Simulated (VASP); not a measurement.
# MgH2 (P4_2/mnm) in VASP: single point with PBE0

Aim: the single point of MgH2 with PBE0.

Program: VASP 6.6.1. These are calculated values, not measurements. Logs are shortened: lines on timing, memory, paths and dates and some standing lists are left out, and cuts for length are marked.

## Step 1: The cell of the first run

It takes space group P4_2/mnm (No. 136, tetragonal). Conventional cell: a = 4.517 Å, b = 4.517 Å, c = 3.021 Å, α = 90.00°, β = 90.00°, γ = 90.00°. Within 2.6 Å of Mg (site symmetry mmm) lie 6 H at 1.95 Å. H (site symmetry m2m) has 3 Mg at 1.95 Å and 1 H at 2.48 Å within 2.6 Å.

## Step 2: Single point, PBE0

File POSCAR:

```
MgH2
1.0
    4.5168000000      0.0000000000      0.0000000000
    0.0000000000      4.5168000000      0.0000000000
    0.0000000000      0.0000000000      3.0205000000
Mg H
2 4
Direct
    0.0000000000      0.0000000000      0.0000000000
    0.5000000000      0.5000000000      0.5000000000
    0.3060000000      0.3060000000      0.0000000000
    0.1940000000      0.8060000000      0.5000000000
    0.6940000000      0.6940000000      0.0000000000
    0.8060000000      0.1940000000      0.5000000000
```

File INCAR.step1:

```
  PREC = Accurate
  ENCUT = 520
  EDIFF = 1E-5
  ISMEAR = 0
  SIGMA = 0.01
  LREAL = F
  LASPH = T
  NELM = 100
  ALGO = Normal
  ISIF = 2
  LWAVE = T
  LCHARG = F
  NBANDS = 13
  GGA = PE
  LUSENCCL = F
```

File INCAR.step2:

```
  PREC = Accurate
  ENCUT = 520
  EDIFF = 1E-6
  ISMEAR = 0
  SIGMA = 0.01
  LREAL = F
  LASPH = T
  NELM = 100
  ALGO = Normal
  ISIF = 2
  LWAVE = F
  LCHARG = F
  GGA = PE
  LHFCALC = T
  AEXX = 0.25
  PRECFOCK = Fast
  NBANDS = 13
  ISTART = 1
  LUSENCCL = F
```

File KPOINTS:

```
Automatic mesh
0
Gamma
  4 4 6
```

Potentials or basis: VASP PAW PBE potentials, release 64 (Mg, H).

On the command line:

```console
$ cat potpaw_PBE.64/Mg/POTCAR potpaw_PBE.64/H/POTCAR > POTCAR
$ cp INCAR.step1 INCAR
$ mpirun -np 1 vasp_std > vasp.out
$ cp INCAR.step2 INCAR
$ mpirun -np 1 vasp_std > vasp.out
```

OUTCAR:

```text
PREC = Accurate
   ENCUT = 520
   EDIFF = 1E-6
   ISMEAR = 0
   LREAL = F
   LASPH = T
   NELM = 100
   ISIF = 2
   GGA = PE
   LHFCALC = T
   AEXX = 0.25
   PRECFOCK = Fast
   ISTART = 1

 ion  position               nearest neighbor table
   1  0.000  0.000  0.000-   4 1.95   6 1.95   4 1.95   6 1.95   5 1.95   3 1.95   2 3.53   2 3.53
                             2 3.53   2 3.53   2 3.53   2 3.53   2 3.53   2 3.53
   2  0.500  0.500  0.500-   3 1.95   5 1.95   3 1.95   5 1.95   4 1.95   6 1.95   1 3.53   1 3.53
                             1 3.53   1 3.53   1 3.53   1 3.53   1 3.53   1 3.53
   3  0.306  0.306  0.000-   2 1.95   2 1.95   1 1.95
   4  0.194  0.806  0.500-   1 1.95   1 1.95   2 1.95
   5  0.694  0.694  0.000-   2 1.95   2 1.95   1 1.95
   6  0.806  0.194  0.500-   1 1.95   1 1.95   2 1.95

  LATTYP: Found a simple tetragonal cell.
 ALAT       =     4.5168000000
 C/A-ratio  =     0.6687256465

  Lattice vectors:

 A1 = (   4.5168000000,   0.0000000000,   0.0000000000)
 A2 = (   0.0000000000,   4.5168000000,   0.0000000000)
 A3 = (   0.0000000000,   0.0000000000,   3.0205000000)

Analysis of symmetry for initial positions (statically):
=====================================================================
 Subroutine PRICEL returns:
 Original cell was already a primitive cell.

 Routine SETGRP: Setting up the symmetry group for a
 simple tetragonal supercell.

 Subroutine GETGRP returns: Found 16 space group operations
 (whereof  8 operations were pure point group operations)
 out of a pool of 16 trial point group operations.

The static configuration has the point symmetry D_2h.
 The point group associated with its full space group is D_4h.

Analysis of symmetry for dynamics (positions and initial velocities):
=====================================================================
 Subroutine PRICEL returns:
 Original cell was already a primitive cell.

 Routine SETGRP: Setting up the symmetry group for a
 simple tetragonal supercell.

 Subroutine GETGRP returns: Found 16 space group operations
 (whereof  8 operations were pure point group operations)
 out of a pool of 16 trial point group operations.

The dynamic configuration has the point symmetry D_2h.
 The point group associated with its full space group is D_4h.

 Subroutine INISYM returns: Found 16 space group operations
 (whereof  8 operations are pure point group operations),
 and found     1 'primitive' translations

----------------------------------------------------------------------------------------

                                     Primitive cell

  volume of cell :      61.6227

  direct lattice vectors                    reciprocal lattice vectors
     4.516800000  0.000000000  0.000000000     0.221395678  0.000000000  0.000000000
     0.000000000  4.516800000  0.000000000     0.000000000  0.221395678  0.000000000
     0.000000000  0.000000000  3.020500000     0.000000000  0.000000000  0.331071015

  length of vectors
     4.516800000  4.516800000  3.020500000     0.221395678  0.221395678  0.331071015

  position of ions in fractional coordinates (direct lattice)
     0.000000000  0.000000000  0.000000000
     0.500000000  0.500000000  0.500000000
     0.306000000  0.306000000  0.000000000
     0.194000000  0.806000000  0.500000000
     0.694000000  0.694000000  0.000000000
     0.806000000  0.194000000  0.500000000

  ion indices of the primitive-cell ions
   primitive index   ion index
                 1           1
                 2           2
                 3           3
                 4           4
                 5           5
                 6           6

----------------------------------------------------------------------------------------

 KPOINTS: Automatic mesh

Automatic generation of k-mesh.
 Grid dimensions read from file:
 generate k-points for:    4    4    6

 Generating k-lattice:

  Cartesian coordinates                     Fractional coordinates (reciprocal lattice)
     0.055348920  0.000000000  0.000000000     0.250000000  0.000000000  0.000000000
     0.000000000  0.055348920  0.000000000     0.000000000  0.250000000  0.000000000
     0.000000000  0.000000000  0.055178502     0.000000000  0.000000000  0.166666667

  Length of vectors
     0.055348920  0.055348920  0.055178502

  Shift w.r.t. Gamma in fractional coordinates (k-lattice)
     0.000000000  0.000000000  0.000000000

 Subroutine IBZKPT returns following result:
 ===========================================

 Found     24 irreducible k-points:

 Following reciprocal coordinates:
            Coordinates               Weight
  0.000000  0.000000  0.000000      1.000000
  0.250000  0.000000  0.000000      4.000000
  0.500000  0.000000  0.000000      2.000000
  0.250000  0.250000  0.000000      4.000000
  0.500000  0.250000  0.000000      4.000000
  0.500000  0.500000  0.000000      1.000000
[... 16 lines left out ...]
  0.500000  0.250000  0.500000      4.000000
  0.500000  0.500000  0.500000      1.000000
   k-points           NKPTS =     24   k-points in BZ     NKDIM =     96   number of bands    NBANDS=     13
   number of dos      NEDOS =    301   number of ions     NIONS =      6
   total plane-waves  NPLWV =  31104
   dimension x,y,z NGX =    36 NGY =   36 NGZ =   24
   dimension x,y,z NGXF=    72 NGYF=   72 NGZF=   48
   ions per type =               2   4
   NGX,Y,Z   is equivalent  to a cutoff of  13.25, 13.25, 13.21 a.u.
   NGXF,Y,Z  is equivalent  to a cutoff of  26.50, 26.50, 26.42 a.u.
 SYSTEM =  unknown system
   PREC   = accura    normal or accurate (medium, high low for compatibility)
   ISTART =      1    job   : 0-new  1-cont  2-samecut
   ICHARG =      0    charge: 1-file 2-atom 10-const
   ISPIN  =      1    spin polarized calculation?
   LNONCOLLINEAR =      F non collinear calculations
   LSORBIT =      F    spin-orbit coupling
   LASPH  =      T    aspherical Exc in radial PAW
   ENCUT  =  520.0 eV  38.22 Ry    6.18 a.u.   8.40  8.40  5.62*2*pi/ulx,y,z
   NELM   =    100;   NELMIN=  2; NELMDL=  0     # of ELM steps
   EDIFF  = 0.1E-05   stopping-criterion for ELM
   LREAL  =      F    real-space projection
   EDIFFG = 0.1E-04   stopping-criterion for IOM
   NSW    =      0    number of steps for IOM
   IBRION =     -1    ionic relax: 0-MD 1-quasi-New 2-CG
   NFREE  =      0    steps in history (QN), initial steepest desc. (CG)
   ISIF   =      2    stress and relaxation
   ISYM   =      3    0-nonsym 1-usesym 2-fastsym
   POTIM  = 0.5000    time-step for ionic-motion
   TEBEG  =    0.0;   TEEND  =   0.0 temperature during run
   PSTRESS=    0.0 pullay stress
   NELECT =       8.0000    total number of electrons
   NUPDOWN=      -1.0000    fix difference up-down
   EMIN   =  10.00;   EMAX   =-10.00  energy-range for DOS
   EFERMI =   0.00;   METHOD = LEGACY
   ISMEAR =     0;   SIGMA  =   0.01  broadening in eV -4-tet -1-fermi 0-gaus
   EFERMI_NEDOS =   21; number of points for ismear=-14 and -15
   IALGO  =     38    algorithm
   IMIX   =      1    mixing-type and parameters
     AMIX     =   0.40;   BMIX     =  1.00
     AMIX_MAG =   1.60;   BMIX_MAG =  1.00
  volume/ion in A,a.u.               =      10.27        69.31
  Fermi-wavevector in a.u.,A,eV,Ry     =   0.828943  1.566475  9.349194  0.687146
  Thomas-Fermi vector in A             =   1.941405
   LORBIT       =      0    0 simple, 1 ext, 2 COOP (PROOUT), +10 PAW based schemes
   GGA     = PE    functional components
   LHFCALC =     T    Hartree Fock is set to
   PRECFOCK=fast      Normal, Fast or Accurate (Low or Medium for compatibility)
   ENCUT4O =  -1.0   cutoff for four orbital integrals eV
   NKREDX  =     1    reduce k-point grid by
   NKREDY  =     1    reduce k-point grid by
   NKREDZ  =     1    reduce k-point grid by
   AEXX    =    0.2500 exact exchange contribution
   HFSCREEN=    0.0000 screening length (either q_TF or 0.3 A-1)
   HFSCREENC=   0.0000 screening length for correlation (either q_TF or 0.3 A-1)
   ENCUTFOCK=  -1.0 apply spherical cutoff to Coloumb kernel
   IVDW    =     0    specifies the selected vdW correction
   LEPSILON=     F    determine dielectric tensor
   LRPA    =     F    only Hartree local field effects (RPA)
 non-spin polarized calculation
 Gauss-broadening in eV      SIGMA  =   0.01
  energy-cutoff  :      520.00
  volume of cell :       61.62
 maximum number of plane-waves:      1679
 NGX is ok and might be reduce to    36
  NGX = 20; NGY = 20; NGZ = 14

 number of electron       8.0000004 magnetization

 Free energy of the ion-electron system (eV)
  ---------------------------------------------------
  ext. energy  EPLUGINS =         0.00000000
  ---------------------------------------------------
  free energy    TOTEN  =       -20.72858431 eV

  energy without entropy =      -20.72858431  energy(sigma->0) =      -20.72858431

 E-fermi :  -1.7500     XC(G=0):  -6.6533

 val. band max:       -1.8029016267   @ k =   0.2500   0.0000   0.0000
 cond. band min:       3.9357842694   @ k =   0.5000   0.5000   0.5000
 fundamental gap:      5.7386858961
 Fermi energy:        -1.7500481509

 k-point     1 :       0.0000    0.0000    0.0000
  band No.  band energies     occupation
      1      -8.8664      2.00000
      2      -3.3471      2.00000
      3      -3.3471      2.00000
      4      -2.2344      2.00000
      5       4.7274      0.00000
      6       5.2199      0.00000
      7       9.4268      0.00000
      8       9.4268      0.00000
      9      11.2530      0.00000
     10      11.6335      0.00000
     11      12.5697      0.00000
     12      15.6083      0.00000
     13      15.6083      0.00000

 k-point     2 :       0.2500    0.0000    0.0000
  band No.  band energies     occupation
      1      -8.4079      2.00000
      2      -5.0405      2.00000
      3      -3.0477      2.00000
      4      -1.8029      2.00000
      5       4.8059      0.00000
      6       6.6002      0.00000
      7       7.3119      0.00000
      8      10.4415      0.00000
      9      12.0358      0.00000
     10      13.4682      0.00000
     11      13.7689      0.00000
[... 339 lines left out ...]
 k-point    24 :       0.5000    0.5000    0.5000
  band No.  band energies     occupation
      1      -3.8567      2.00000
      2      -3.8567      2.00000
      3      -2.7832      2.00000
      4      -2.7832      2.00000
      5       3.9358      0.00000
      6       3.9358      0.00000
      7       4.1906      0.00000
      8       4.1906      0.00000
      9      13.4219      0.00000
     10      13.4219      0.00000
     11      14.8523      0.00000
     12      14.8523      0.00000
     13      16.7166      0.00000

------------------------ aborting loop because EDIFF is reached ----------------------------------------

  FORCE on cell =-STRESS in cart. coord.  units (eV):
  Direction    XX          YY          ZZ          XY          YZ          ZX
  --------------------------------------------------------------------------------------
  -------------------------------------------------------------------------------------
  Total       -0.4509310     -0.4509310     -0.6199018      0.0000000      0.0000000      0.0000000
  in kB      -11.7241152    -11.7241152    -16.1173237      0.0000000      0.0000000      0.0000000
  external PRESSURE =     -13.1885180 kB  Pullay stress =       0.0000000 kB

 VOLUME and BASIS-vectors are now :
 -----------------------------------------------------------------------------
  energy-cutoff  :      520.00
  volume of cell :       61.62
      direct lattice vectors                 reciprocal lattice vectors
     4.516800000  0.000000000  0.000000000     0.221395678  0.000000000  0.000000000
     0.000000000  4.516800000  0.000000000     0.000000000  0.221395678  0.000000000
     0.000000000  0.000000000  3.020500000     0.000000000  0.000000000  0.331071015

 POSITION                                       TOTAL-FORCE (eV/Angst)
 -----------------------------------------------------------------------------------
      0.00000      0.00000      0.00000         0.000000      0.000000      0.000000
      2.25840      2.25840      1.51025         0.000000      0.000000      0.000000
      1.38214      1.38214      0.00000        -0.036691     -0.036691      0.000000
      0.87626      3.64054      1.51025         0.036691     -0.036691     -0.000000
      3.13466      3.13466      0.00000         0.036691      0.036691     -0.000000
      3.64054      0.87626      1.51025        -0.036691      0.036691      0.000000
 -----------------------------------------------------------------------------------
    total drift:                               -0.000000     -0.000000      0.000000

  FREE ENERGIE OF THE ION-ELECTRON SYSTEM (eV)
  ---------------------------------------------------
  free  energy   TOTEN  =       -20.7285843121 eV

  energy  without entropy=      -20.7285843121  energy(sigma->0) =      -20.72858431
```

It took 16 min on 1 × NVIDIA H100 80GB with 1 thread of AMD EPYC 7R13 (Zen 3), shared host; peak memory 1.3 GiB.

Results:

- Free energy: -20.7286 eV
- Pressure: -1.3 GPa
- Largest force: 0.052 eV/Å
- Band gap on the k mesh: 5.74 eV (least direct gap 6.56 eV)

Forces on the atoms (eV/Å):
```
Mg   0.000  0.000  0.000
Mg   0.000  0.000  0.000
H   -0.037 -0.037  0.000
H    0.037 -0.037  0.000
H    0.037  0.037  0.000
H   -0.037  0.037  0.000
```

Levels at points of the mesh, in eV from the valence-band top:
```
           k point  band 1  band 2  band 3  band 4  band 5  band 6  band 7  band 8  band 9
(0.00, 0.00, 0.00)   -7.06   -1.54   -1.54   -0.43    6.53    7.02   11.23   11.23   13.06
(0.50, 0.00, 0.00)   -5.27   -5.27   -0.51   -0.51    7.22    7.22   12.21   12.21   14.02
(0.50, 0.50, 0.00)   -4.08   -4.08   -2.94   -2.94   11.23   11.23   11.25   11.25   15.50
(0.00, 0.00, 0.50)   -3.27   -3.27   -0.03   -0.03    8.29    8.29    8.79    8.79   10.80
(0.50, 0.00, 0.50)   -2.47   -2.47   -1.07   -1.07    7.06    7.06    8.82    8.82   10.74
(0.50, 0.50, 0.50)   -2.05   -2.05   -0.98   -0.98    5.74    5.74    5.99    5.99   15.22
```

Caveat: the PAW data sets were made with another functional, which shifts forces and pressure a little. A k mesh can miss the band edges.
